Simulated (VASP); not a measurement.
# LuAl3 (Pm-3m) in VASP: single point with LDA

Aim: the single point of LuAl3 with LDA.

All numbers are computed with VASP 6.6.1; they aren't measurements. Logs are shortened: lines on timing, memory, paths and dates and some standing lists are left out, and cuts for length are marked.

**1. The cell of the first run**

The structure is cubic, space group Pm-3m (No. 221). The conventional cell has a = 4.169 Å, b = 4.169 Å, c = 4.169 Å, α = 90.00°, β = 90.00°, γ = 90.00°. Within 3.9 Å of Lu (site symmetry m-3m) lie 12 Al at 2.95 Å. Al (site symmetry 4/mmm) has 4 Lu at 2.95 Å and 8 Al at 2.95 Å within 3.9 Å.

**2. Single point, LDA**

Contents of INCAR:

```
PREC = Accurate
ENCUT = 520
EDIFF = 1E-6
ISMEAR = 1
SIGMA = 0.1
LREAL = False
LASPH = True
NELM = 100
ALGO = Normal
ISIF = 2
LWAVE = False
LCHARG = False
GGA = CA
NBANDS = 25
```

Contents of KPOINTS:

```
Automatic mesh
0
Gamma
  5 5 5
```

Contents of POSCAR:

```
LuAl3
1.0
    4.1685420000      0.0000000000      0.0000000000
    0.0000000000      4.1685420000      0.0000000000
    0.0000000000      0.0000000000      4.1685420000
Lu Al
1 3
Direct
    0.0000000000      0.0000000000      0.0000000000
    0.0000000000      0.5000000000      0.5000000000
    0.5000000000      0.5000000000      0.0000000000
    0.5000000000      0.0000000000      0.5000000000
```

Potentials or basis: VASP PAW PBE potentials, release 64 (Lu, Al).

Run with:

```sh
> cat potpaw_PBE.64/Lu/POTCAR potpaw_PBE.64/Al/POTCAR > POTCAR
> mpirun -np 1 vasp_std > vasp.out
```

OUTCAR:

```text
PREC = Accurate
   ENCUT = 520
   EDIFF = 1E-6
   ISMEAR = 1
   LREAL = False
   LASPH = True
   NELM = 100
   ISIF = 2
   GGA = CA

 ion  position               nearest neighbor table
   1  0.000  0.000  0.000-   2 2.95   3 2.95   4 2.95   2 2.95   4 2.95   2 2.95   3 2.95   2 2.95
                             3 2.95   4 2.95   4 2.95   3 2.95
   2  0.000  0.500  0.500-   1 2.95   3 2.95   4 2.95   1 2.95   3 2.95   1 2.95   4 2.95   1 2.95
                             3 2.95   4 2.95   3 2.95   4 2.95
   3  0.500  0.500  0.000-   1 2.95   2 2.95   4 2.95   2 2.95   4 2.95   1 2.95   4 2.95   4 2.95
                             1 2.95   2 2.95   2 2.95   1 2.95
   4  0.500  0.000  0.500-   1 2.95   2 2.95   3 2.95   1 2.95   3 2.95   2 2.95   3 2.95   3 2.95
                             1 2.95   2 2.95   1 2.95   2 2.95

  LATTYP: Found a simple cubic cell.
 ALAT       =     4.1685420000

  Lattice vectors:

 A1 = (   4.1685420000,   0.0000000000,   0.0000000000)
 A2 = (   0.0000000000,   4.1685420000,   0.0000000000)
 A3 = (   0.0000000000,   0.0000000000,   4.1685420000)

Analysis of symmetry for initial positions (statically):
=====================================================================
 Subroutine PRICEL returns:
 Original cell was already a primitive cell.

 Routine SETGRP: Setting up the symmetry group for a
 simple cubic supercell.

 Subroutine GETGRP returns: Found 48 space group operations
 (whereof 48 operations were pure point group operations)
 out of a pool of 48 trial point group operations.

The static configuration has the point symmetry O_h .

Analysis of symmetry for dynamics (positions and initial velocities):
=====================================================================
 Subroutine PRICEL returns:
 Original cell was already a primitive cell.

 Routine SETGRP: Setting up the symmetry group for a
 simple cubic supercell.

 Subroutine GETGRP returns: Found 48 space group operations
 (whereof 48 operations were pure point group operations)
 out of a pool of 48 trial point group operations.

The dynamic configuration has the point symmetry O_h .

 Subroutine INISYM returns: Found 48 space group operations
 (whereof 48 operations are pure point group operations),
 and found     1 'primitive' translations

----------------------------------------------------------------------------------------

                                     Primitive cell

  volume of cell :      72.4357

  direct lattice vectors                    reciprocal lattice vectors
     4.168542000  0.000000000  0.000000000     0.239892029  0.000000000  0.000000000
     0.000000000  4.168542000  0.000000000     0.000000000  0.239892029  0.000000000
     0.000000000  0.000000000  4.168542000     0.000000000  0.000000000  0.239892029

  length of vectors
     4.168542000  4.168542000  4.168542000     0.239892029  0.239892029  0.239892029

  position of ions in fractional coordinates (direct lattice)
     0.000000000  0.000000000  0.000000000
     0.000000000  0.500000000  0.500000000
     0.500000000  0.500000000  0.000000000
     0.500000000  0.000000000  0.500000000

  ion indices of the primitive-cell ions
   primitive index   ion index
                 1           1
                 2           2
                 3           3
                 4           4

----------------------------------------------------------------------------------------

 KPOINTS: Automatic mesh

Automatic generation of k-mesh.
 Grid dimensions read from file:
 generate k-points for:    5    5    5

 Generating k-lattice:

  Cartesian coordinates                     Fractional coordinates (reciprocal lattice)
     0.047978406  0.000000000  0.000000000     0.200000000  0.000000000  0.000000000
     0.000000000  0.047978406  0.000000000     0.000000000  0.200000000  0.000000000
     0.000000000  0.000000000  0.047978406     0.000000000  0.000000000  0.200000000

  Length of vectors
     0.047978406  0.047978406  0.047978406

  Shift w.r.t. Gamma in fractional coordinates (k-lattice)
     0.000000000  0.000000000  0.000000000

 Subroutine IBZKPT returns following result:
 ===========================================

 Found     10 irreducible k-points:

 Following reciprocal coordinates:
            Coordinates               Weight
  0.000000  0.000000  0.000000      1.000000
  0.200000  0.000000  0.000000      6.000000
  0.400000  0.000000  0.000000      6.000000
  0.200000  0.200000  0.000000     12.000000
  0.400000  0.200000  0.000000     24.000000
  0.400000  0.400000  0.000000     12.000000
  0.200000  0.200000  0.200000      8.000000
  0.400000  0.200000  0.200000     24.000000
  0.400000  0.400000  0.200000     24.000000
  0.400000  0.400000  0.400000      8.000000
   k-points           NKPTS =     10   k-points in BZ     NKDIM =     10   number of bands    NBANDS=     25
   number of dos      NEDOS =    301   number of ions     NIONS =      4
   total plane-waves  NPLWV =  32768
   dimension x,y,z NGX =    32 NGY =   32 NGZ =   32
   dimension x,y,z NGXF=    64 NGYF=   64 NGZF=   64
   ions per type =               1   3
   NGX,Y,Z   is equivalent  to a cutoff of  12.76, 12.76, 12.76 a.u.
   NGXF,Y,Z  is equivalent  to a cutoff of  25.52, 25.52, 25.52 a.u.
 SYSTEM =  unknown system
   PREC   = accura    normal or accurate (medium, high low for compatibility)
   ISTART =      0    job   : 0-new  1-cont  2-samecut
   ICHARG =      2    charge: 1-file 2-atom 10-const
   ISPIN  =      1    spin polarized calculation?
   LNONCOLLINEAR =      F non collinear calculations
   LSORBIT =      F    spin-orbit coupling
   LASPH  =      T    aspherical Exc in radial PAW
   ENCUT  =  520.0 eV  38.22 Ry    6.18 a.u.   7.75  7.75  7.75*2*pi/ulx,y,z
   NELM   =    100;   NELMIN=  2; NELMDL= -5     # of ELM steps
   EDIFF  = 0.1E-05   stopping-criterion for ELM
   LREAL  =      F    real-space projection
   EDIFFG = 0.1E-04   stopping-criterion for IOM
   NSW    =      0    number of steps for IOM
   IBRION =     -1    ionic relax: 0-MD 1-quasi-New 2-CG
   NFREE  =      0    steps in history (QN), initial steepest desc. (CG)
   ISIF   =      2    stress and relaxation
   ISYM   =      2    0-nonsym 1-usesym 2-fastsym
   POTIM  = 0.5000    time-step for ionic-motion
   TEBEG  =    0.0;   TEEND  =   0.0 temperature during run
   PSTRESS=    0.0 pullay stress
   NELECT =      34.0000    total number of electrons
   NUPDOWN=      -1.0000    fix difference up-down
   EMIN   =  10.00;   EMAX   =-10.00  energy-range for DOS
   EFERMI =   0.00;   METHOD = LEGACY
   ISMEAR =     1;   SIGMA  =   0.10  broadening in eV -4-tet -1-fermi 0-gaus
   EFERMI_NEDOS =   21; number of points for ismear=-14 and -15
   IALGO  =     38    algorithm
   IMIX   =      4    mixing-type and parameters
     AMIX     =   0.40;   BMIX     =  1.00
     AMIX_MAG =   1.60;   BMIX_MAG =  1.00
  volume/ion in A,a.u.               =      18.11       122.21
  Fermi-wavevector in a.u.,A,eV,Ry     =   1.272283  2.404266 22.023795  1.618703
  Thomas-Fermi vector in A             =   2.405170
   LORBIT       =      0    0 simple, 1 ext, 2 COOP (PROOUT), +10 PAW based schemes
   GGA     = CA    functional components
   LHFCALC =     F    Hartree Fock is set to
   AEXX    =    0.0000 exact exchange contribution
   IVDW    =     0    specifies the selected vdW correction
   LEPSILON=     F    determine dielectric tensor
   LRPA    =     F    only Hartree local field effects (RPA)
 non-spin polarized calculation
 Methfessel and Paxton  Order N= 1 SIGMA  =   0.10
  energy-cutoff  :      520.00
  volume of cell :       72.44
 maximum number of plane-waves:      1961
 NGX is ok and might be reduce to    32
   NGX = 15   NGY = 15   NGZ = 15

 number of electron      33.9999989 magnetization

 Free energy of the ion-electron system (eV)
  ---------------------------------------------------
  ext. energy  EPLUGINS =         0.00000000
  ---------------------------------------------------
  free energy    TOTEN  =       -19.54245394 eV

  energy without entropy =      -19.53817298  energy(sigma->0) =      -19.54102695

 E-fermi :   6.3560     XC(G=0): -10.9308

 val. band max:        5.6700357263   @ k =   0.4000   0.4000   0.2000
 cond. band min:       6.3717690232   @ k =   0.2000   0.2000   0.0000
 fundamental gap:      0.7017332968
 Fermi energy:         6.3560089624

 k-point     1 :       0.0000    0.0000    0.0000
  band No.  band energies     occupation
      1     -49.2734      2.00000
      2     -20.2026      2.00000
      3     -20.2026      2.00000
      4     -20.2026      2.00000
      5      -3.7227      2.00000
      6       1.3916      2.00000
[... 17 lines left out ...]
     24      10.9884      0.00000
     25      11.9390      0.00000

 k-point     2 :       0.2000    0.0000    0.0000
  band No.  band energies     occupation
      1     -49.2731      2.00000
      2     -20.2224      2.00000
      3     -20.2010      2.00000
      4     -20.2010      2.00000
      5      -3.3342      2.00000
      6       1.3448      2.00000
[... 17 lines left out ...]
     24      12.0780      0.00000
     25      12.3408      0.00000

 k-point     3 :       0.4000    0.0000    0.0000
  band No.  band energies     occupation
      1     -49.2727      2.00000
      2     -20.2542      2.00000
      3     -20.1984      2.00000
      4     -20.1984      2.00000
      5      -2.2265      2.00000
      6      -0.4626      2.00000
[... 160 lines left out ...]
 k-point     9 :       0.4000    0.4000    0.2000
  band No.  band energies     occupation
      1     -49.2718      2.00000
      2     -20.2451      2.00000
      3     -20.2444      2.00000
      4     -20.2121      2.00000
      5      -0.7415      2.00000
      6       0.9216      2.00000
[... 17 lines left out ...]
     24      11.0857      0.00000
     25      13.1650      0.00000

 k-point    10 :       0.4000    0.4000    0.4000
  band No.  band energies     occupation
      1     -49.2714      2.00000
      2     -20.2412      2.00000
      3     -20.2403      2.00000
      4     -20.2403      2.00000
      5       0.0518      2.00000
      6       1.2433      2.00000
[... 17 lines left out ...]
     24      12.0317      0.00000
     25      14.2765      0.00000

------------------------ aborting loop because EDIFF is reached ----------------------------------------

  FORCE on cell =-STRESS in cart. coord.  units (eV):
  Direction    XX          YY          ZZ          XY          YZ          ZX
  --------------------------------------------------------------------------------------
  -------------------------------------------------------------------------------------
  Total       -1.5922273     -1.5922273     -1.5922273     -0.0000000     -0.0000000      0.0000000
  in kB      -35.2178706    -35.2178706    -35.2178706     -0.0000000     -0.0000000      0.0000000
  external PRESSURE =     -35.2178706 kB  Pullay stress =       0.0000000 kB

 VOLUME and BASIS-vectors are now :
 -----------------------------------------------------------------------------
  energy-cutoff  :      520.00
  volume of cell :       72.44
      direct lattice vectors                 reciprocal lattice vectors
     4.168542000  0.000000000  0.000000000     0.239892029  0.000000000  0.000000000
     0.000000000  4.168542000  0.000000000     0.000000000  0.239892029  0.000000000
     0.000000000  0.000000000  4.168542000     0.000000000  0.000000000  0.239892029

 POSITION                                       TOTAL-FORCE (eV/Angst)
 -----------------------------------------------------------------------------------
      0.00000      0.00000      0.00000         0.000000      0.000000      0.000000
      0.00000      2.08427      2.08427         0.000000      0.000000      0.000000
      2.08427      2.08427      0.00000         0.000000      0.000000      0.000000
      2.08427      0.00000      2.08427         0.000000      0.000000      0.000000
 -----------------------------------------------------------------------------------
    total drift:                               -0.000000      0.000000      0.000000

  FREE ENERGIE OF THE ION-ELECTRON SYSTEM (eV)
  ---------------------------------------------------
  free  energy   TOTEN  =       -19.5424539381 eV

  energy  without entropy=      -19.5381729811  energy(sigma->0) =      -19.54102695
```

Wall time 23 s (1 thread of Intel Xeon 8259CL, shared host); peak memory 0.16 GiB.

What came out:

| Property | Result |
| --- | --- |
| Free energy | -19.5425 eV |
| Pressure | -3.5 GPa |
| Band gap on the k mesh | zero (bands 17 and 18 overlap by 3.09 eV) |

Caveat: the cell stands under tension; the PAW data sets were made with another functional, which shifts forces and pressure a little; spin-orbit coupling is left out, which moves the levels of the heavy elements.
